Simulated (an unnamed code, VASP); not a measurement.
# TlI: VASP beside the unnamed code

Aim: how closely do two programs agree when they are given the same cell, functional and k mesh?

Calculated with the unnamed code; plane waves, with VASP 6.6.1 beside it; single point at LDA.

The database entry behind the starting cell is an old determination (1936), so it need not match the best structure at ambient conditions.

## 1. Starting point

Symmetry: Cmcm, No. 63, orthorhombic system. Conventional cell: a = 4.570 Å, b = 12.920 Å, c = 5.240 Å, α = 90.00°, β = 90.00°, γ = 90.00°. Nearest to Tl lie 5 I at 3.35 to 3.49 Å. I has 5 Tl at 3.35 to 3.49 Å nearest. Farther neighbours and most contacts between anions are not listed.

## 2. The unnamed code: single point, LDA

The unnamed code runs on its default PAW (the set named soft_2) files.

A single point gives forces, pressure and levels at one fixed geometry, so differences don't come from the geometry; what else differs is listed under the comparison.

Contents of input.yaml:

```yaml
crystal:
  lattice:
    - [2.285, -6.46, 0.0]
    - [2.285, 6.46, 0.0]
    - [0.0, 0.0, 5.24]
  atoms:
    - { symbol: Tl, position: [0.392, 0.608, 0.75] }
    - { symbol: Tl, position: [0.608, 0.392, 0.25] }
    - { symbol: I, position: [0.133, 0.867, 0.75] }
    - { symbol: I, position: [0.867, 0.133, 0.25] }
hamiltonian:
  xc: lda
  pseudopotentials: { kind: paw }
kpoints:
  mp_grid: { grid: [5, 5, 4] }
scf:
  occupations: { method: gaussian, width: 0.01 }
  n_extra_bands: 5
output:
  forces: true
  stress: true
  eigenvalues: true
```

Run with:

```sh
> dft run input.yaml --threads 2 --pin off --max-ram 4608MiB --backend cpu --events-out ev --progress --plain --runs-dir out
```

Numbers of over 12 decimals in the logs are rounded to 6 here.

The log of the run:

```text
scf.n_extra_bands = 5 over 30 filled bands (N_el = 60.0): the run solves 35 bands
Engine: dft, x86_64-unknown-linux-gnu
Pseudopotentials: kind: paw
Pseudopotential: Tl, paw, valence charge 13, recommended cutoff 420 eV (normal), Tl.paw
Pseudopotential: I, paw, valence charge 17, recommended cutoff 420 eV (normal), I.paw
Functional definition: SPW92
  exchange = slater_x
  correlation = pw_c
Crystal: 4 atoms, lattice volume = 154.696 Å³
Basis set: ecut = 420 eV, 3043 PW (Γ)
Bands: 35, of which v1, the nominal top of the filled ones, is band 30 counted from 1 (29 counted from 0)
Symmetry: 8 space group operations
Space group: Cmcm (ITA 63), of the structure as read, at distance tolerance 5.4e-5 Å
k-points: 27 of 100
Non-local potential: Tl, projectors of the file, l = 0: 2, l = 1: 2, l = 2: 2, l = 3: 1
Non-local potential: I, projectors of the file, l = 0: 2, l = 1: 2, l = 2: 2, l = 3: 2
PAW form: soft (Blöchl's): semilocal exchange-correlation on the pseudo side does not see the compensation charge
PAW frozen core: Tl, regenerated for the run's functional, and the local potential with it (the file was generated under x = pbe(κ = 0.804, μ = 0.219515), c = pbe(β = 0.066725))
PAW frozen core: I, regenerated for the run's functional, and the local potential with it (the file was generated under x = pbe(κ = 0.804, μ = 0.219515), c = pbe(β = 0.066725))
PAW one-centre angular grid: Tl, 590 points (default); XC on 64 Gauss nodes
PAW one-centre angular grid: I, 590 points (default); XC on 64 Gauss nodes
Initial density: superposition of atomic densities (neutral atoms: chi_scale 0, normalization atom), corrected by the library's trained network
Initial wavefunctions: pseudopotential atomic-orbital guess
Functional: x = slater, c = lda
SCF iter   1: F=—  HF=-37007.026781 eV  |F-HF|=—  |Δ(HF+E_count)|=         —  Δρ=4.16e-3  dr2=2.39e-2  ethr=1.77e-3  ⟨swp⟩=9.0  Hψ=4213  notcnv=0
preconditioner: auto → Resta (q_TF=auto, 2.330 Å⁻¹)  ε∞=4.0  [insulator: Δε(μ)=1.884 eV  Ē_g=10.985 eV  σ=0.010 eV  W_gap=1.00  n_scr=30 (ndim 8)  ℏωp=18.9 eV  f_vac=0.037  D(μ)=0.00/eV (n_scr^D=0)  ε∞_Penn≈4.0]
SCF iter   2: F=—  HF=-37007.017234 eV  |F-HF|=—  |Δ(HF+E_count)|=   9.55e-3  Δρ=2.09e-3  dr2=5.86e-3  ethr=3.99e-5  ⟨swp⟩=2.3  Hψ=1765  notcnv=0  defer=27
SCF iter   3: F=—  HF=-37007.015816 eV  |F-HF|=—  |Δ(HF+E_count)|=   1.42e-3  Δρ=4.17e-4  dr2=2.72e-4  ethr=9.76e-6  ⟨swp⟩=3.0  Hψ=1669  notcnv=0  defer=27
SCF iter   4: F=—  HF=-37007.015741 eV  |F-HF|=—  |Δ(HF+E_count)|=   7.45e-5  Δρ=1.27e-4  dr2=3.88e-5  ethr=4.53e-7  ⟨swp⟩=2.0  Hψ=1728  notcnv=0  defer=27
SCF iter   5: F=—  HF=-37007.015733 eV  |F-HF|=—  |Δ(HF+E_count)|=   8.46e-6  Δρ=3.04e-5  dr2=1.24e-6  ethr=6.47e-8  ⟨swp⟩=2.0  Hψ=1207  notcnv=0  defer=27
SCF iter   6: F=-37007.015733 eV  HF=-37007.015733 eV  |F-HF|=4.85e-9  |Δ(HF+E_count)|=   5.21e-7  Δρ=6.21e-6  dr2=8.18e-8  ethr=1.67e-10  ⟨swp⟩=8.9  Hψ=4829  notcnv=0
SCF 1 converged in 6 iterations: F = -37007.015733 eV  dr2 = 8.18e-8
  greatest PAW one-centre occupation: 1.000 electrons in one spin orbital (limit 2), on the I atom at site 3 (counted from 0), in its partial waves of l = 2
SCF converged after 6 iterations
Free energy (F): -37007.015733 eV
Harris-Foulkes:  -37007.015733 eV  (|F-HF|=4.85e-9)
Internal energy: -37007.015733 eV  (E = F + TS)
E sigma→0 (E₀):  -37007.015733 eV
Fermi energy:    6.288895 eV
--- Per-component energies (eV) ---
  E_band       = -835.655316
  E_kinetic    = 1041.276781
  E_local      = -6009.334640  (includes V_loc(G=0)·N_el)
  E_nonlocal   = 472.140146
  E_hartree    = 2792.582662
  E_xc         = -711.811075
  E_vxc        = -542.206653  (∫ρ·V_xc dr)
  E_paw        = -29052.007233  (= ΣΔE_a)
  E_vpaw       = -1382.691104  (= ΣTr[D̂ρ^β])
  E_aug_tail   = 0.000192  (compensation charges beyond the density's cutoff)
  E_ewald      = -5541.141874
  E_core_change = 1.279308  (= ΣΔE_core)
  E_smearing   = -0.000000  (= −TS)
  E_closure    = -0.000000  (closes the sum)
  Σ components = -37007.015733   (vs F -37007.015733, Δ=0.00e0)
--- Forces (eV/Å), atoms counted from 1 ---
  atom   1  Tl     0.00000000     0.05261090     0.00000000
  atom   2  Tl    -0.00000000    -0.05261090    -0.00000000
  atom   3  I     -0.00000000    -0.03356752    -0.00000000
  atom   4  I      0.00000000     0.03356752     0.00000000
  max |Σ_I F_I| component: 0.00e0 eV/Å
--- Stress (GPa, compression-positive) ---
       -1.746538      -0.000000       0.000000
       -0.000000      -2.021682      -0.000000
        0.000000      -0.000000      -2.072253
  P = ⅓ Tr σ = -1.9468 GPa (-19.468 kbar)
--- Band table (eV; the first three rows and the last of 27) ---
  k-point 0: bands = [... 26 lower, 4.1862, 4.2165, 4.2294, 4.6110, 9.7703, 10.1852, 10.3413, 10.4296, ... 1 higher]
  k-point 1: bands = [... 26 lower, 4.3838, 4.4003, 4.5166, 4.7487, 8.8001, 9.4914, 9.6551, 9.9703, ... 1 higher]
  k-point 2: bands = [... 26 lower, 4.5848, 4.5848, 5.3245, 5.3245, 8.1391, 8.1391, 9.1685, 9.1685, ... 1 higher]
  k-point 26: bands = [... 26 lower, 4.5180, 4.5180, 5.2828, 5.2828, 7.5705, 7.5705, 9.5560, 9.5560, ... 1 higher]
```

The job ended after 4.2 s (2 threads of Intel Xeon Platinum 8488C (Sapphire Rapids), shared host; peak memory 0.49 GiB; 7.9 s of CPU time).

The run ends at a pressure of -1.95 GPa, with forces up to 0.053 eV/Å.

## 3. VASP: single point, LDA

The same cell, functional (in two slightly different forms), mesh and smearing now go to VASP, with its own data sets and cutoff.

Lines of VASP's logs that name or quote its potential files are left out.

Contents of INCAR:

```
SYSTEM = TlI
PREC = Accurate
ENCUT = 400
EDIFF = 1E-07
NELM = 100
ISMEAR = 0
SIGMA = 0.01
LREAL = .FALSE.
ALGO = Normal
GGA = CA
NBANDS = 26
LORBIT = 11
LWAVE = .FALSE.
LCHARG = .FALSE.
KPAR = 2
```

Contents of POSCAR:

```
TlI
1.0
    2.2850000000     -6.4600000000      0.0000000000
    2.2850000000      6.4600000000      0.0000000000
    0.0000000000      0.0000000000      5.2400000000
Tl I
2 2
Direct
    0.3920000000      0.6080000000      0.7500000000
    0.6080000000      0.3920000000      0.2500000000
    0.1330000000      0.8670000000      0.7500000000
    0.8670000000      0.1330000000      0.2500000000
```

Contents of KPOINTS:

```
Automatic mesh
0
Gamma
5 5 4
0 0 0
```

The projector-augmented-wave data sets are Tl_d and I (PBE family, release 64).

Run with:

```sh
> mpirun -np 2 vasp_std
```

The log of the run:

```text
[banner, memory and clock lines left out]
running    2 mpi-ranks, on    1 nodes
 distrk:  each k-point on    1 cores,    2 groups
 distr:  one band on    1 cores,    1 groups

 POSCAR found type information on POSCAR TlI
 POSCAR found :  2 types and       4 ions
|                                                                             |
|               ----> ADVICE to this user running VASP <----                  |
|                                                                             |
|     You enforced a specific xc type in the INCAR file but a different       |
|     [... a line on the potential file left out ...]
|     I HOPE YOU KNOW WHAT YOU ARE DOING!                                     |
|                                                                             |

 LDA part: xc-table for (Slater(with rela. corr.)+CA(PZ))
 , standard interpolation
 POSCAR, INCAR and KPOINTS ok, starting setup
 FFT: planning ... GRIDC
 FFT: planning ... GRID_SOFT
 FFT: planning ... GRID
 WAVECAR not read
 entering main loop
       N       E                     dE             d eps       ncg     rms          rms(c)
DAV:   1     0.185880809097E+03    0.18588E+03   -0.16288E+04  1428   0.108E+03
DAV:   2    -0.278417790047E+01   -0.18866E+03   -0.18492E+03  1702   0.230E+02
DAV:   3    -0.122009059265E+02   -0.94167E+01   -0.93690E+01  1542   0.453E+01
DAV:   4    -0.123648542806E+02   -0.16395E+00   -0.16389E+00  1840   0.658E+00
DAV:   5    -0.123665483678E+02   -0.16941E-02   -0.16941E-02  1562   0.696E-01    0.336E+00
DAV:   6    -0.121414362599E+02    0.22511E+00   -0.40713E-01  1486   0.349E+00    0.228E+00
DAV:   7    -0.121195074542E+02    0.21929E-01   -0.20073E-01  1536   0.204E+00    0.108E+00
DAV:   8    -0.121193870782E+02    0.12038E-03   -0.29770E-02  1430   0.984E-01    0.241E-01
DAV:   9    -0.121187793382E+02    0.60774E-03   -0.54730E-03  1482   0.473E-01    0.106E-01
DAV:  10    -0.121186740305E+02    0.10531E-03   -0.81327E-04  1452   0.177E-01    0.270E-02
DAV:  11    -0.121186844649E+02   -0.10434E-04   -0.81868E-05  1574   0.434E-02    0.272E-02
DAV:  12    -0.121186837219E+02    0.74305E-06   -0.68357E-06  1712   0.104E-02    0.960E-03
DAV:  13    -0.121186841794E+02   -0.45756E-06   -0.10440E-06  1450   0.689E-03    0.506E-03
DAV:  14    -0.121186840580E+02    0.12138E-06   -0.25163E-07  1002   0.303E-03    0.185E-03
DAV:  15    -0.121186840580E+02    0.31832E-10   -0.94236E-08   714   0.142E-03
   1 F= -.12118684E+02 E0= -.12118684E+02  d E =-.101048E-35
```

OUTCAR, selected parts (step 3):

```text
ion  position               nearest neighbor table
   1  0.392  0.608  0.750-   3 3.35   4 3.49   4 3.49   4 3.49   4 3.49   2 3.83   2 3.83
   2  0.608  0.392  0.250-   4 3.35   3 3.49   3 3.49   3 3.49   3 3.49   1 3.83   1 3.83
   3  0.133  0.867  0.750-   1 3.35   2 3.49   2 3.49   2 3.49   2 3.49
   4  0.867  0.133  0.250-   2 3.35   1 3.49   1 3.49   1 3.49   1 3.49

  LATTYP: Found a base centered orthorhombic cell.
 ALAT       =     4.5700000000
 B/A-ratio  =     2.8271334792
 C/A-ratio  =     1.1466083151

 Subroutine GETGRP returns: Found  8 space group operations
 (whereof  4 operations were pure point group operations)

The static configuration has the point symmetry C_2h.
 The point group associated with its full space group is D_2h.

 Found     27 irreducible k-points:

   k-points           NKPTS =     27   k-points in BZ     NKDIM =     27   number of bands    NBANDS=     26

   dimension x,y,z NGX =    48 NGY =   48 NGZ =   36
   dimension x,y,z NGXF=    96 NGYF=   96 NGZF=   72

   ENCUT  =  400.0 eV  29.40 Ry    5.42 a.u.  11.17 11.17  8.55*2*pi/ulx,y,z

   NELECT =      40.0000    total number of electrons

 k-points in reciprocal lattice and weights: Automatic mesh
   0.00000000  0.00000000  0.00000000       0.010
   0.20000000 -0.00000000  0.00000000       0.040
   0.40000000  0.00000000  0.00000000       0.040
   0.20000000  0.20000000  0.00000000       0.020
   0.40000000  0.20000000  0.00000000       0.040
  -0.40000000  0.20000000  0.00000000       0.040
  -0.20000000  0.20000000  0.00000000       0.020
   0.40000000  0.40000000  0.00000000       0.020
  -0.40000000  0.40000000  0.00000000       0.020
[...]
0.40000000  0.40000000  0.50000000       0.020
  -0.40000000  0.40000000  0.50000000       0.020

 average (electrostatic) potential at core
       1 -85.3861       2 -85.3861       3 -91.8402       4 -91.8402

 E-fermi :   2.7509

 k-point     1 :       0.0000    0.0000    0.0000
  band No.  band energies     occupation
    ...
     16       0.3251      2.00000
     17       1.5069      2.00000
     18       1.5372      2.00000
     19       1.5503      2.00000
     20       1.9357      2.00000
     21       7.0937      0.00000
     22       7.5134      0.00000
     23       7.6624      0.00000
     24       7.7376      0.00000
     25       8.2235      0.00000
    ...

 k-point     2 :       0.2000   -0.0000    0.0000
  band No.  band energies     occupation
    ...
     16       0.5972      2.00000
     17       1.4695      2.00000
     18       1.6166      2.00000
     19       1.7554      2.00000
     20       2.1661      2.00000
     21       5.7960      0.00000
     22       6.5791      0.00000
     23       6.6988      0.00000
     24       7.6001      0.00000
     25       7.7443      0.00000
    ...

 k-point     3 :       0.4000    0.0000    0.0000
  band No.  band energies     occupation
    ...
     16       1.2080      2.00000
     17       1.6402      2.00000
     18       1.7375      2.00000
     19       1.7588      2.00000
     20       2.4567      2.00000
     21       5.0462      0.00000
     22       5.2358      0.00000
     23       5.3032      0.00000
     24       6.1872      0.00000
     25       6.7166      0.00000
    ...

  Total       -1.6519792     -1.9253180     -1.9693166      0.0000000     -0.0000000      0.0000000
  in kB      -17.1094143    -19.9403621    -20.3960529      0.0000000     -0.0000000      0.0000000
  external PRESSURE =     -19.1486098 kB  Pullay stress =       0.0000000 kB

  energy-cutoff  :      400.00
  volume of cell :      154.70
      direct lattice vectors                 reciprocal lattice vectors
     2.285000000 -6.460000000  0.000000000     0.218818381 -0.077399381  0.000000000
     2.285000000  6.460000000  0.000000000     0.218818381  0.077399381  0.000000000
     0.000000000  0.000000000  5.240000000     0.000000000  0.000000000  0.190839695

 POSITION                                       TOTAL-FORCE (eV/Angst)
 -----------------------------------------------------------------------------------
      2.28500      1.39536      3.93000         0.000000      0.045594     -0.000000
      2.28500     -1.39536      1.31000         0.000000     -0.045594     -0.000000
      2.28500      4.74164      3.93000         0.000000     -0.032558      0.000000
      2.28500     -4.74164      1.31000         0.000000      0.032558     -0.000000
 -----------------------------------------------------------------------------------
    total drift:                               -0.000000     -0.000000     -0.000000

  FREE ENERGIE OF THE ION-ELECTRON SYSTEM (eV)
  ---------------------------------------------------
  free  energy   TOTEN  =       -12.1186840580 eV

  energy  without entropy=      -12.1186840580  energy(sigma->0) =      -12.11868406

 total charge
# of ion       s       p       d       tot
------------------------------------------
    1        1.279   0.175   9.658  11.113
    2        1.279   0.175   9.658  11.113
    3        1.514   2.743   0.009   4.265
    4        1.514   2.743   0.009   4.265
--------------------------------------------------
tot          5.586   5.836  19.334  30.756

[... 3 further parts left out ...]
```

The PAW data sets were made with PBE, though LDA sets exist; this is a small mismatch.

## 4. Comparison

Known differences besides the PAW data sets themselves: the two LDA forms differ slightly; the data sets hold 60 valence electrons in the unnamed code (default PAW (the set named soft_2) files) and 40 in VASP; the cutoff is 420 eV in the unnamed code and 400 eV in VASP; the unnamed code makes its cores anew for this functional, VASP keeps those of its PBE data sets. Total energies have different zeros and are not compared.

Compared:

| quantity | unnamed code | VASP | difference |
| --- | --- | --- | --- |
| pressure (GPa) | -1.95 | -1.91 | -0.03 |
| gap on the k mesh (eV) | 1.929 | 1.909 | +0.020 |

Forces (eV/Å; atoms numbered as in POSCAR):

| atom | unnamed code x, y, z | VASP x, y, z |
| --- | --- | --- |
| Tl1 | 0.000, 0.053, 0.000 | 0.000, 0.046, 0.000 |
| Tl2 | 0.000, -0.053, 0.000 | 0.000, -0.046, 0.000 |
| I3 | 0.000, -0.034, 0.000 | 0.000, -0.033, 0.000 |
| I4 | 0.000, 0.034, 0.000 | 0.000, 0.033, 0.000 |

The forces differ by 2.9 meV/Å r.m.s., which is 12.6 % of the r.m.s. force of 0.02 eV/Å (both taken over all components). The unnamed code's pressure holds a Pulay correction of 0.03 GPa; VASP's holds none.

## 5. Looking for the cause

An all-electron run, which needs no data sets, serves as referee.

| run | difference in gap on the k mesh (eV) |
| --- | --- |
| as above | 0.020 |
| unnamed code's all-electron LAPW method | 0.018 |

The further unnamed-code run took 14 s on 2 threads of Intel Xeon Platinum 8488C (Sapphire Rapids), shared host.

## 6. Results

| Quantity | Value |
| --- | --- |
| difference in gap on the k mesh (single point, LDA) | 0.020 eV |

The difference in gap on the k mesh is 0.020 eV (single point, LDA), within the 0.08 eV picked in this series as the mark of a large difference. For single point, LDA: no further run halves the difference in gap on the k mesh; only the unnamed code's side was varied. The all-electron run, which needs no data set, lies 0.018 eV from VASP and 0.0018 eV from the unnamed code's PAW result, so it sides with the unnamed code. Differences of this kind measure data sets and numerical settings, not the functional's error against experiment.

[Lines on the potential files, build, host, timing and source positions are cut from VASP's logs without a mark.]

[Logs are printed without paths, hosts, clocks, repeated set-up lines and the standing remarks that a program may print on its own settings, such as how far it seeks lower states.]

[Hosts, paths, dates, database ids (printed as entryN), source tags and the programs' standing remarks are cut or masked in the printed files.]
